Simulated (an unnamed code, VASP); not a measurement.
## CuCl2 in two plane-wave programs

Wanted: the spread between two codes on one cell, functional and k mesh. The cell is taken from a series of runs on this material, whose earlier steps may have relaxed or scaled it; both programs get it as it stands.

Calculated with the unnamed code; plane waves, with VASP 6.6.1 beside it; electric field gradients at PBE, DFT+U, electric field gradients at r2SCAN and electric field gradients at HSE06.

## (1) Set-up

Symmetry: C2/m, No. 12, monoclinic system. Conventional cell: a = 6.904 Å, b = 3.300 Å, c = 6.635 Å, α = 90.00°, β = 119.50°, γ = 90.00°. Nearest to Cu lie 4 Cl at 2.26 Å. Nearest to Cl lie 2 Cu at 2.26 Å. Farther neighbours and most contacts between anions are not listed.

## (2) the unnamed code: electric field gradients, PBE, DFT+U

The unnamed code runs on its default PAW (the set named soft_2) files.

Field gradients test the density near the nuclei, where the PAW reconstruction matters most.

input.yaml reads:

```yaml
crystal:
  lattice:
    - [3.4519, -1.64975, 0.0]
    - [3.4519, 1.64975, 0.0]
    - [-3.26775, 0.0, 5.77461]
  atoms:
    - { symbol: Cu, position: [0.0, 0.0, 0.0], spin: 1.0 }
    - { symbol: Cl, position: [0.2754, 0.2754, 0.7706] }
    - { symbol: Cl, position: [0.7246, 0.7246, 0.2294] }
magnetization:
  spin_polarized: true
kpoints:
  mp_grid: { grid: [6, 6, 3] }
scf:
  lower_state_search: "off"
  occupations: { method: fermi_dirac, width: 0.01 }
hamiltonian:
  xc: pbe
  hubbard: [{ species: Cu, l: d, u_eff: 7.5 }]
output:
  efg:
    contact_densities: true
    quadrupole_moments_barn: { Cu: -0.22, Cl: -0.08112 }
  forces: true
  eigenstates:
    nscf_kmesh: { grid: [6, 6, 3] }
    top_band: c32
    magnetocrystalline_anisotropy:
      directions:
        - [1, 0, 0]
        - [0, 1, 0]
        - [0, 0, 1]
        - [1, 1, 0]
        - [1, 0, 1]
        - [0, 1, 1]
        - [1, 1, 1]
```

Run with:

```bash
> dft run input.yaml --threads 4 --pin off --max-ram 8192MiB --backend cpu --events-out ev --progress --plain --runs-dir out
```

Numbers of over 12 decimals in the logs are rounded to 6 here.

The log of the run:

```text
Cu: projections on atomic orbitals take those of the free atom [Ne] 3s2 3p6 3d10 4s1, of charge +0.00 (hamiltonian.pseudopotentials.projection_atoms); the dataset's partial waves leave at most 2.0e-6 of an orbital's norm unspanned inside its sphere
Cl: projections on atomic orbitals take those of the free atom [Ne] 3s2 3p5, of charge +0.00 (hamiltonian.pseudopotentials.projection_atoms); the dataset's partial waves leave at most 2.1e-7 of an orbital's norm unspanned inside its sphere
Engine: dft, aarch64-unknown-linux-gnu
Pseudopotentials: kind: paw
Pseudopotential: Cu, paw, valence charge 19, recommended cutoff 420 eV (normal), Cu.paw
Pseudopotential: Cl, paw, valence charge 7, recommended cutoff 420 eV (normal), Cl.paw
Functional definition: PBE
  parameter kappa = 0.804
  parameter beta = 0.066725
  exchange = pbe_x(kappa = kappa, mu = beta*pi^2/3)
  correlation = pbe_c(beta = beta)
Crystal: 3 atoms, lattice volume = 65.770 Å³
Basis set: ecut = 420 eV, 1287 PW (Γ), exchange–correlation on 54×54×90 points (8 copies of the dense FFT grid, shifted against one another)
Bands: 21, of which v1, the nominal top of the filled ones, is band 17 counted from 1 (16 counted from 0)
Symmetry: 4 space group operations
Space group: C2/m (ITA 12), of the structure as read, at distance tolerance 4.0e-5 Å
Magnetic group: BNS 12.58 (UNI 65), of the structure as read, at distance tolerance 4.0e-5 Å
k-points: 34 of 108
Non-local potential: Cu, projectors of the file, l = 0: 3, l = 1: 2, l = 2: 3, l = 3: 1
Non-local potential: Cl, projectors of the file, l = 0: 2, l = 1: 2, l = 2: 2
PAW form: soft (Blöchl's): semilocal exchange-correlation on the pseudo side does not see the compensation charge
PAW one-centre angular grid: Cu, 590 points (default); XC on 64 Gauss nodes
PAW one-centre angular grid: Cl, 110 points (default); XC on 64 Gauss nodes
Initial density: superposition of atomic densities (chi_scale 0.1, normalization cell, long waves kept (reshape's long-wave potential 0.19 eV rms))
Starting moments: Σ|m| = 1 μB on 1 of 3 sites
Initial wavefunctions: pseudopotential atomic-orbital guess
Functional: x = pbe(κ = 0.804, μ = 0.219515), c = pbe(β = 0.066725)
SCF iter   1: F=—  HF=-8786.122753 eV  |F-HF|=—  |Δ(HF+E_count)|=         —  Δρ=1.06e-1 (↑2.04e-2 ↓1.06e-1)  dr2=8.30e0  dr2_m=1.95e0  M=0.222 μB ∫|m|=0.237 μB  β_m=0.30  ethr=3.10e-3  ⟨swp⟩=5.9  Hψ=6615  notcnv=0
preconditioner: auto → Kerker (q_TF=auto, 2.432 Å⁻¹)  [metal: Δε(μ)=0.014 eV  Ē_g=13.417 eV  σ=0.010 eV  W_gap=0.34  n_scr=18 (ndim 8)  ℏωp=22.9 eV  f_vac=0.122  D(μ)=3.28/eV (n_scr^D=30)]
spin=Collinear: Kerker preconditioning applied to the charge; magnetization (m = ρ↑ − ρ↓) channel mixes plain (no charge-response kernel on spin).
SCF iter   2: F=—  HF=-8784.783243 eV  |F-HF|=—  |Δ(HF+E_count)|=    1.34e0  Δρ=5.03e-2 (↑2.88e-2 ↓5.03e-2)  dr2=2.31e0  dr2_m=8.04e-1  M=0.323 μB ∫|m|=0.344 μB  β_m=0.30  ethr=3.10e-3  ⟨swp⟩=3.0  Hψ=3592  notcnv=0  defer=25
SCF iter   3: F=—  HF=-8784.407753 eV  |F-HF|=—  |Δ(HF+E_count)|=   3.75e-1  Δρ=2.65e-2 (↑2.65e-2 ↓2.44e-2)  dr2=6.95e-1  dr2_m=3.29e-1  M=0.379 μB ∫|m|=0.402 μB  β_m=0.30  ethr=3.10e-3  ⟨swp⟩=2.4  Hψ=2270  notcnv=0  defer=25
SCF iter   4: F=—  HF=-8784.351596 eV  |F-HF|=—  |Δ(HF+E_count)|=   5.62e-2  Δρ=1.85e-2 (↑1.85e-2 ↓9.87e-3)  dr2=1.45e-1  dr2_m=1.06e-1  M=0.461 μB ∫|m|=0.485 μB  β_m=0.30  ethr=2.11e-3  ⟨swp⟩=2.6  Hψ=2731  notcnv=0  defer=24
SCF iter   5: F=—  HF=-8784.378621 eV  |F-HF|=—  |Δ(HF+E_count)|=   2.70e-2  Δρ=1.13e-2 (↑1.13e-2 ↓5.34e-3)  dr2=9.45e-2  dr2_m=2.58e-2  M=0.636 μB ∫|m|=0.661 μB  β_m=1.00  ethr=4.39e-4  ⟨swp⟩=2.8  Hψ=2619  notcnv=0  defer=24
SCF iter   6: F=—  HF=-8784.389222 eV  |F-HF|=—  |Δ(HF+E_count)|=   1.06e-2  Δρ=4.16e-3 (↑4.16e-3 ↓4.05e-3)  dr2=2.44e-2  dr2_m=1.40e-3  M=0.691 μB ∫|m|=0.733 μB  β_m=1.00  ethr=2.86e-4  ⟨swp⟩=2.9  Hψ=2686  notcnv=0  defer=15
SCF iter   7: F=—  HF=-8784.439185 eV  |F-HF|=—  |Δ(HF+E_count)|=   5.00e-2  Δρ=1.09e-2 (↑5.82e-3 ↓1.09e-2)  dr2=4.24e-2  dr2_m=3.62e-2  M=0.920 μB ∫|m|=0.964 μB  β_m=1.00  ethr=7.40e-5  ⟨swp⟩=2.7  Hψ=3160  notcnv=0  defer=16
SCF iter   8: F=—  HF=-8784.473662 eV  |F-HF|=—  |Δ(HF+E_count)|=   3.45e-2  Δρ=3.64e-3 (↑3.64e-3 ↓2.09e-3)  dr2=7.70e-3  dr2_m=2.20e-3  M=1.000 μB ∫|m|=1.053 μB  β_m=1.00  ethr=7.40e-5  ⟨swp⟩=3.0  Hψ=2986  notcnv=0  defer=16
SCF iter   9: F=—  HF=-8784.501021 eV  |F-HF|=—  |Δ(HF+E_count)|=   2.74e-2  Δρ=3.14e-3 (↑1.14e-3 ↓3.14e-3)  dr2=4.71e-3  dr2_m=2.20e-3  M=1.000 μB ∫|m|=1.062 μB  β_m=1.00  ethr=2.33e-5  ⟨swp⟩=2.4  Hψ=2617  notcnv=0  defer=17
SCF iter  10: F=—  HF=-8784.519820 eV  |F-HF|=—  |Δ(HF+E_count)|=   1.88e-2  Δρ=3.26e-3 (↑7.77e-4 ↓3.26e-3)  dr2=8.13e-3  dr2_m=9.64e-4  M=1.000 μB ∫|m|=1.063 μB  β_m=1.00  ethr=1.43e-5  ⟨swp⟩=2.7  Hψ=2656  notcnv=0  defer=17
[...]
spin-set hold released at iteration 11 (site moments contracting): the magnetisation degrees of freedom join the quasi-Newton model from the next iteration; the mixer history was flushed
[...]
SCF iter  17: F=—  HF=-8784.571856 eV  |F-HF|=—  |Δ(HF+E_count)|=   2.11e-5  Δρ=1.92e-4 (↑5.84e-5 ↓1.92e-4)  dr2=5.18e-5  dr2_m=4.10e-6  M=1.000 μB ∫|m|=1.063 μB  β_m=0.95  ethr=5.04e-7  ⟨swp⟩=2.0  Hψ=2142  notcnv=0  defer=34
SCF iter  18: F=—  HF=-8784.571865 eV  |F-HF|=—  |Δ(HF+E_count)|=   8.68e-6  Δρ=8.45e-5 (↑4.15e-5 ↓8.45e-5)  dr2=1.64e-5  dr2_m=3.90e-7  M=1.000 μB ∫|m|=1.063 μB  β_m=0.98  ethr=1.57e-7  ⟨swp⟩=2.2  Hψ=2104  notcnv=0  defer=34
SCF iter  19: F=—  HF=-8784.571867 eV  |F-HF|=—  |Δ(HF+E_count)|=   1.96e-6  Δρ=3.34e-5 (↑7.12e-6 ↓3.34e-5)  dr2=9.15e-7  dr2_m=1.34e-7  M=1.000 μB ∫|m|=1.063 μB  β_m=0.99  ethr=4.97e-8  ⟨swp⟩=2.1  Hψ=1983  notcnv=0  defer=34
SCF iter  20: F=—  HF=-8784.571867 eV  |F-HF|=—  |Δ(HF+E_count)|=   3.69e-7  Δρ=1.17e-5 (↑4.31e-6 ↓1.17e-5)  dr2=1.54e-7  dr2_m=1.04e-8  M=1.000 μB ∫|m|=1.063 μB  β_m=0.99  ethr=2.77e-9  ⟨swp⟩=2.2  Hψ=2099  notcnv=0  defer=34
iter 21 met the thresholds in force, and the SCF goes on: an eigenvalue changes by 0.14 meV, over its tolerance of 0.07 meV (output.eigenvalues, Limitations)
SCF iter  21: F=-8784.571867 eV  HF=-8784.571867 eV  |F-HF|=2.00e-11  |Δ(HF+E_count)|=   6.09e-8  Δρ=2.61e-6 (↑1.08e-6 ↓2.61e-6)  dr2=7.85e-9  dr2_m=4.90e-10  M=1.000 μB ∫|m|=1.063 μB  β_m=1.00  ethr=3.03e-10  ⟨swp⟩=7.0  Hψ=6435  notcnv=0
iter 22 met the thresholds in force, and the SCF goes on: an eigenvalue changes by 0.08 meV, over its tolerance of 0.06 meV (output.eigenvalues, Limitations)
SCF iter  22: F=-8784.571867 eV  HF=-8784.571867 eV  |F-HF|=6.00e-11  |Δ(HF+E_count)|=   3.67e-9  Δρ=9.24e-7 (↑4.02e-7 ↓9.24e-7)  dr2=8.53e-10  dr2_m=7.19e-11  M=1.000 μB ∫|m|=1.063 μB  β_m=1.00  ethr=2.38e-11  ⟨swp⟩=1.8  Hψ=3946  notcnv=0
Mixer restart at iter 22: flushing history
SCF iter  23: F=-8784.571867 eV  HF=-8784.571867 eV  |F-HF|=1.31e-8  |Δ(HF+E_count)|=   3.22e-9  Δρ=3.41e-6 (↑1.56e-6 ↓3.41e-6)  dr2=1.12e-8  dr2_m=5.65e-10  M=1.000 μB ∫|m|=1.063 μB  ethr=2.58e-12  ⟨swp⟩=1.0  Hψ=4216  notcnv=0
SCF 1 converged in 23 iterations: F = -8784.571867 eV  dr2 = 1.12e-8
  greatest PAW one-centre occupation: 1.000 electrons in one spin orbital (limit 2), on the Cu atom at site 0 (counted from 0), in its partial waves of l = 0
NSCF: frozen V_eff on 34 k-points
Magnetocrystalline anisotropy: 0 of 34 k-points coupled
Magnetocrystalline anisotropy: 34 of 34 k-points coupled
SCF converged after 23 iterations
an eigenvalue changed by more than its tolerance at an iteration that met the thresholds in force, so the SCF went on 2 times, its first undamped step at iteration 22: the last check found none over its tolerance
Magnetization: 1.0000 μB (17.0000 up, 16.0000 down)
Absolute magnetization: 1.0519 μB (∫|ρ↑−ρ↓|, with the PAW one-centre terms)
Spin contamination: 0.0011 ħ² per cell (⟨S²⟩ above its minimum at these occupations)
Per-site moments (μB) at R_I (Å): [(0.489441, 0.933203), (0.194685, 0.933203), (0.194685, 0.933203)]
Free energy (F): -8784.571867 eV
Harris-Foulkes:  -8784.571867 eV  (|F-HF|=1.31e-8)
Internal energy: -8784.571867 eV  (E = F + TS)
E sigma→0 (E₀):  -8784.571867 eV
Fermi energy:    4.187940 eV
--- Per-component energies (eV) ---
  E_band       = -643.190334
  E_kinetic    = 620.078337
  E_local      = -7214.601931  (includes V_loc(G=0)·N_el)
  E_nonlocal   = 451.384238
  E_hartree    = 3170.194412
  E_xc         = -301.862818
  E_vxc        = -357.011380  (∫ρ·V_xc dr)
  E_hubbard    = 1.036200  (on-site DFT+U / exact-exchange correction)
  E_vhub       = -33.642711  (the Hubbard potential's part of the band-sum identity)
  E_paw        = -2983.935523  (= ΣΔE_a)
  E_vpaw       = -449.797030  (= ΣTr[D̂ρ^β])
  E_aug_tail   = 0.000461  (compensation charges beyond the density's cutoff)
  E_ewald      = -2526.865244
  E_smearing   = -0.000000  (= −TS)
  E_closure    = -0.000000  (closes the sum)
  Σ components = -8784.571867   (vs F -8784.571867, Δ=0.00e0)
--- Forces (eV/Å), atoms counted from 1 ---
  atom   1  Cu     0.00000000     0.00000000     0.00000000
  atom   2  Cl    -0.15072277     0.00000000    -0.41051449
  atom   3  Cl     0.15072277     0.00000000     0.41051449
  max |Σ_I F_I| component: 5.55e-17 eV/Å
--- PAW observables at the nuclei: V_zz in 10²¹ V/m², potentials from the cell's mean, atoms counted from 1 ---
  atom   1  Cu V_zz =    -9.344707   η = 0.0900   by run symmetry: allowed   C_q = +49.7099 MHz
            electrostatic potential = -3750.543241 V   contact ρ = 147548.169689 e/Å³   contact ρ_s (e/Å³): all electrons -1.475386, valence +0.133585
  atom   2  Cl V_zz =   -12.575628   η = 0.2490   by run symmetry: allowed   C_q = +24.6668 MHz
            electrostatic potential = -1773.704309 V   contact ρ = 24097.040216 e/Å³   contact ρ_s (e/Å³): all electrons +0.763689, valence +0.827541
  atom   3  Cl V_zz =   -12.575628   η = 0.2490   by run symmetry: allowed   C_q = +24.6668 MHz
            electrostatic potential = -1773.704309 V   contact ρ = 24097.040216 e/Å³   contact ρ_s (e/Å³): all electrons +0.763689, valence +0.827541
--- Band table (eV; the first three rows and the last of 68) ---
  k-point 0 ↑: bands = [... 13 lower, 2.5676, 2.7532, 2.7643, 3.7655, 8.6158, 9.9569, 12.6587, 14.1632]
  k-point 1 ↑: bands = [... 13 lower, 2.3512, 2.5423, 2.8952, 3.7930, 9.4386, 10.1607, 12.4917, 14.0328]
  k-point 2 ↑: bands = [... 13 lower, 2.2648, 2.5207, 2.8230, 3.2181, 9.6776, 10.5379, 12.5149, 13.7866]
  k-point 33 ↓: bands = [... 13 lower, 2.0958, 2.2473, 2.6688, 5.1137, 10.3288, 11.6579, 12.6419, 13.7270]
Occupation matrices written to <dir>
```

Run time: 23 s. Hardware: 4 threads of Arm Neoverse V2, shared host; peak memory 0.43 GiB.

In the SCF lines HF is the Harris–Foulkes energy and dr2 the Hartree energy of the density residual, in eV; the loop may stop once dr2 is under the threshold and the program's other checks hold. Hψ counts applications of the Hamiltonian.

(Part 1 of 3 ends here.)

[Lines on the potential files, build, host, timing and source positions are cut from VASP's logs without a mark.]

[Logs are printed without paths, hosts, clocks, repeated set-up lines and the standing remarks that a program may print on its own settings, such as how far it seeks lower states.]

[Hosts, paths, dates, database ids (printed as entryN), source tags and the programs' standing remarks are cut or masked in the printed files.]
